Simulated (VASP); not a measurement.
# CuPd (Pm-3m) in VASP: a series of runs, part 2 of 2

VASP 6.6.1. The steps go on from the part before.

## (3) Electric field gradients, PBEsol (volume scaled by 1.04, crystal datasets)

Contents of INCAR:

```
SYSTEM = CuPd
  ALGO = Normal
  EDIFF = 1E-8
  ENCUT = 520
  GGA = PS
  ISIF = 2
  ISMEAR = -1
  LASPH = .True.
  LCHARG = .False.
  LEFG = .True.
  LREAL = .False.
  LWAVE = .False.
  NBANDS = 18
  NELM = 80
  PREC = Accurate
  SIGMA = 0.05
```

Contents of KPOINTS:

```
k-points
0
Gamma
  14 14 14
  0 0 0
```

Contents of POSCAR:

```
CuPd
1.0
    3.0273202986      0.0000000000      0.0000000000
    0.0000000000      3.0273202986      0.0000000000
    0.0000000000      0.0000000000      3.0273202986
Cu Pd
1 1
Direct
    0.0000000000      0.0000000000      0.0000000000
    0.5000000000      0.5000000000      0.5000000000
```

Potentials or basis: VASP PAW PBE potentials, release 64 (Cu, Pd).

Run with:

```console
$ cat potpaw_PBE.64/Cu/POTCAR potpaw_PBE.64/Pd/POTCAR > POTCAR
$ mpirun -np 1 vasp_std > vasp.out
```

OUTCAR:

```text
SYSTEM = CuPd
   EDIFF = 1E-8
   ENCUT = 520
   GGA = PS
   ISIF = 2
   ISMEAR = -1
   LASPH = .True.
   LREAL = .False.
   NELM = 80
   PREC = Accurate

 ion  position               nearest neighbor table
   1  0.000  0.000  0.000-   2 2.62   2 2.62   2 2.62   2 2.62   2 2.62   2 2.62   2 2.62   2 2.62

   2  0.500  0.500  0.500-   1 2.62   1 2.62   1 2.62   1 2.62   1 2.62   1 2.62   1 2.62   1 2.62

  LATTYP: Found a simple cubic cell.
 ALAT       =     3.0273202986

  Lattice vectors:

 A1 = (   3.0273202986,   0.0000000000,   0.0000000000)
 A2 = (   0.0000000000,   3.0273202986,   0.0000000000)
 A3 = (   0.0000000000,   0.0000000000,   3.0273202986)

Analysis of symmetry for initial positions (statically):
=====================================================================
 Subroutine PRICEL returns:
 Original cell was already a primitive cell.

 Routine SETGRP: Setting up the symmetry group for a
 simple cubic supercell.

 Subroutine GETGRP returns: Found 48 space group operations
 (whereof 48 operations were pure point group operations)
 out of a pool of 48 trial point group operations.

The static configuration has the point symmetry O_h .

Analysis of symmetry for dynamics (positions and initial velocities):
=====================================================================
 Subroutine PRICEL returns:
 Original cell was already a primitive cell.

 Routine SETGRP: Setting up the symmetry group for a
 simple cubic supercell.

 Subroutine GETGRP returns: Found 48 space group operations
 (whereof 48 operations were pure point group operations)
 out of a pool of 48 trial point group operations.

[... 152 lines left out ...]
 cond. band min:       7.6227664138   @ k =   0.4286   0.4286   0.0000
 fundamental gap:      0.0182226543
 Fermi energy:         7.6126633149

 k-point     1 :       0.0000    0.0000    0.0000
  band No.  band energies     occupation
      1       0.1033      2.00000
      2       3.3799      2.00000
      3       3.3799      2.00000
      4       5.3307      2.00000
      5       5.3307      2.00000
      6       5.3307      2.00000
[... 481 lines left out ...]
      5       5.3986      2.00000
      6       5.4036      2.00000
[... 10 lines left out ...]
     17      26.1751      0.00000
     18      26.6323      0.00000

 [... further k-points ...]
[... 5 lines left out ...]
  --------------------------------------------------------------------------------------
  -------------------------------------------------------------------------------------
  Total       -1.7349069     -1.7349069     -1.7349069      0.0000000      0.0000000      0.0000000
  in kB     -100.1870599   -100.1870599   -100.1870599      0.0000000      0.0000000      0.0000000
  external PRESSURE =    -100.1870599 kB  Pullay stress =       0.0000000 kB

 VOLUME and BASIS-vectors are now :
 -----------------------------------------------------------------------------
  energy-cutoff  :      520.00
  volume of cell :       27.74
      direct lattice vectors                 reciprocal lattice vectors
     3.027320299  0.000000000  0.000000000     0.330325140  0.000000000  0.000000000
     0.000000000  3.027320299  0.000000000     0.000000000  0.330325140  0.000000000
     0.000000000  0.000000000  3.027320299     0.000000000  0.000000000  0.330325140

 POSITION                                       TOTAL-FORCE (eV/Angst)
 -----------------------------------------------------------------------------------
      0.00000      0.00000      0.00000         0.000000      0.000000      0.000000
      1.51366      1.51366      1.51366         0.000000      0.000000      0.000000
 -----------------------------------------------------------------------------------
    total drift:                                0.000000      0.000000     -0.000000

  FREE ENERGIE OF THE ION-ELECTRON SYSTEM (eV)
  ---------------------------------------------------
  free  energy   TOTEN  =       -10.4424885829 eV

  energy  without entropy=      -10.4296558828  energy(sigma->0) =      -10.43607223

 Electric field gradients (V/A^2)
---------------------------------------------------------------------
 ion       V_xx      V_yy      V_zz      V_xy      V_xz      V_yz
---------------------------------------------------------------------
   1      -0.000    -0.000    -0.000    -0.000    -0.000     0.000
   2       0.000     0.000    -0.000    -0.000    -0.000    -0.000
---------------------------------------------------------------------

 Electric field gradients after diagonalization (V/A^2)
 (convention: |V_zz| > |V_xx| > |V_yy|)
----------------------------------------------------------------------
 ion       V_xx      V_yy      V_zz     asymmetry (V_yy - V_xx)/ V_zz
----------------------------------------------------------------------
   1      -0.000    -0.000    -0.000      -0.488
   2       0.000     0.000    -0.000       0.231
----------------------------------------------------------------------

           NMR quadrupolar parameters

 Cq : quadrupolar parameter    Cq=e*Q*V_zz/h
 eta: asymmetry parameters     (V_yy - V_xx)/ V_zz
 Q  : nuclear electric quadrupole moment in mb (millibarn)
----------------------------------------------------------------------
 ion       Cq(MHz)       eta       Q (mb)
----------------------------------------------------------------------
   1      -0.000      -0.488       1.000
   2      -0.000       0.231       1.000
----------------------------------------------------------------------
```

stdout:

```text
POSCAR found type information on POSCAR CuPd
 POSCAR found :  2 types and       2 ions
 scaLAPACK will be used
 -----------------------------------------------------------------------------
|                                                                             |
|                                                                             |
|     You enforced a specific xc type in the INCAR file but a different       |
|     I HOPE YOU KNOW WHAT YOU ARE DOING!                                     |
|                                                                             |
 -----------------------------------------------------------------------------

 LDA part: xc-table for (Slater+PW92), standard interpolation
 POSCAR, INCAR and KPOINTS ok, starting setup
 FFT: planning ... GRIDC
 FFT: planning ... GRID_SOFT
 FFT: planning ... GRID
 WAVECAR not read
 entering main loop
ion   1

ion   2
```

Run time: 19 s. Hardware: 1 thread of Intel Xeon 6975P-C (Granite Rapids), shared host; peak memory 0.18 GiB.

What came out:

```
Free energy            : -10.4425 eV
Pressure               : -10.0 GPa
Band gap on the k mesh : none (metal or under the smearing width)
```

Levels at points of the mesh, in eV from the Fermi level:
| k point | band 9 | band 10 | band 11 | band 12 | band 13 | band 14 |
| --- | --- | --- | --- | --- | --- | --- |
| (0.00, 0.00, 0.00) | -0.12 | -0.12 | -0.12 | 8.76 | 8.76 | 8.76 |
| (0.50, 0.00, 0.00) | -1.51 | -0.94 | -0.57 | 1.06 | 14.42 | 15.45 |
| (0.50, 0.50, 0.00) | 0.02 | 0.02 | 0.90 | 0.90 | 6.47 | 6.58 |
| (0.50, 0.50, 0.50) | -0.17 | -0.17 | 6.17 | 7.73 | 7.73 | 7.73 |

Electric field gradients, principal values (V/Å²):
```tsv
atom	Vxx	Vyy	Vzz
1 Cu	0.000	0.000	0.000
2 Pd	0.000	0.000	0.000
```

Caveat: the PAW data sets were made with another functional, which shifts forces and pressure a little.

## (4) Electric field gradients, PBEsol (volume scaled by 1.06, crystal datasets)

Contents of INCAR:

```
SYSTEM = CuPd
PREC = Accurate
ENCUT = 520
EDIFF = 1E-8
ISMEAR = -1
SIGMA = 0.05
LREAL = .FALSE.
LASPH = .TRUE.
NELM = 100
ALGO = Normal
ISIF = 2
LWAVE = .FALSE.
LCHARG = .FALSE.
GGA = PS
LEFG = .TRUE.
NBANDS = 18
```

Contents of KPOINTS:

```
regular mesh
0
G
  14 14 14
  0 0 0
```

Contents of POSCAR:

```
CuPd
1.0
    3.0466031134      0.0000000000      0.0000000000
    0.0000000000      3.0466031134      0.0000000000
    0.0000000000      0.0000000000      3.0466031134
Cu Pd
1 1
Direct
    0.0000000000      0.0000000000      0.0000000000
    0.5000000000      0.5000000000      0.5000000000
```

Potentials or basis: VASP PAW PBE potentials, release 64 (Cu, Pd).

Run with:

```console
$ cat potpaw_PBE.64/Cu/POTCAR potpaw_PBE.64/Pd/POTCAR > POTCAR
$ mpirun -np 1 vasp_std > vasp.out
```

OUTCAR:

```text
SYSTEM = CuPd
   PREC = Accurate
   ENCUT = 520
   EDIFF = 1E-8
   ISMEAR = -1
   LREAL = .FALSE.
   LASPH = .TRUE.
   NELM = 100
   ISIF = 2
   GGA = PS

 ion  position               nearest neighbor table
   1  0.000  0.000  0.000-   2 2.64   2 2.64   2 2.64   2 2.64   2 2.64   2 2.64   2 2.64   2 2.64

   2  0.500  0.500  0.500-   1 2.64   1 2.64   1 2.64   1 2.64   1 2.64   1 2.64   1 2.64   1 2.64

  LATTYP: Found a simple cubic cell.
 ALAT       =     3.0466031134

  Lattice vectors:

 A1 = (   3.0466031134,   0.0000000000,   0.0000000000)
[... 719 lines left out ...]
  free  energy   TOTEN  =       -10.4055131845 eV

  energy  without entropy=      -10.3926695782  energy(sigma->0) =      -10.39909138

 Electric field gradients (V/A^2)
---------------------------------------------------------------------
 ion       V_xx      V_yy      V_zz      V_xy      V_xz      V_yz
---------------------------------------------------------------------
   1       0.000     0.000     0.000    -0.000     0.000    -0.000
   2      -0.000    -0.000     0.000    -0.000     0.000     0.000
---------------------------------------------------------------------

 Electric field gradients after diagonalization (V/A^2)
 (convention: |V_zz| > |V_xx| > |V_yy|)
----------------------------------------------------------------------
 ion       V_xx      V_yy      V_zz     asymmetry (V_yy - V_xx)/ V_zz
----------------------------------------------------------------------
   1       0.000     0.000     0.000      -0.241
   2      -0.000    -0.000     0.000       0.212
----------------------------------------------------------------------

           NMR quadrupolar parameters

 Cq : quadrupolar parameter    Cq=e*Q*V_zz/h
 eta: asymmetry parameters     (V_yy - V_xx)/ V_zz
 Q  : nuclear electric quadrupole moment in mb (millibarn)
----------------------------------------------------------------------
 ion       Cq(MHz)       eta       Q (mb)
----------------------------------------------------------------------
   1       0.000      -0.241       1.000
   2       0.000       0.212       1.000
----------------------------------------------------------------------
```

It took 19 s on 1 thread of Intel Xeon 6975P-C (Granite Rapids), shared host; peak memory 0.18 GiB.

Results:

```
Free energy            : -10.4055 eV
Pressure               : -12.3 GPa
Band gap on the k mesh : none (metal or under the smearing width)
```

Levels at points of the mesh, in eV from the Fermi level:
```
           k point  band 9  band 10  band 11  band 12  band 13  band 14
(0.00, 0.00, 0.00)   -0.12    -0.12    -0.12     8.69     8.69     8.69
(0.50, 0.00, 0.00)   -1.47    -0.92    -0.56     1.04    14.33    15.24
(0.50, 0.50, 0.00)    0.01     0.01     0.94     0.94     6.33     6.45
(0.50, 0.50, 0.50)   -0.17    -0.17     6.07     7.65     7.65     7.65
```

Electric field gradients, principal values (V/Å²):
| atom | Vxx | Vyy | Vzz |
| --- | --- | --- | --- |
| 1 Cu | 0.000 | 0.000 | 0.000 |
| 2 Pd | 0.000 | 0.000 | 0.000 |

Caveat: the PAW data sets were made with another functional, which shifts forces and pressure a little.

## (5) Summary

| cell | gap on the mesh (eV) | pressure (GPa) |
| --- | --- | --- |
| volume scaled by 1.02, PAW files | none | -7.4 |
| volume scaled by 1.04, crystal datasets | none | -10.0 |
| volume scaled by 1.06, crystal datasets | none | -12.3 |

Alike in all rows: task electric field gradients; level PBEsol; potentials or basis VASP PAW PBE potentials, release 64 (Cu, Pd); no spin polarisation; k mesh 14 × 14 × 14; cutoff (eV) 520; smearing fermi-dirac 0.05 eV.

Caveats: the PAW data sets were made with another functional, which shifts forces and pressure a little.

Absolute energies hang on the potentials; compare differences alone.
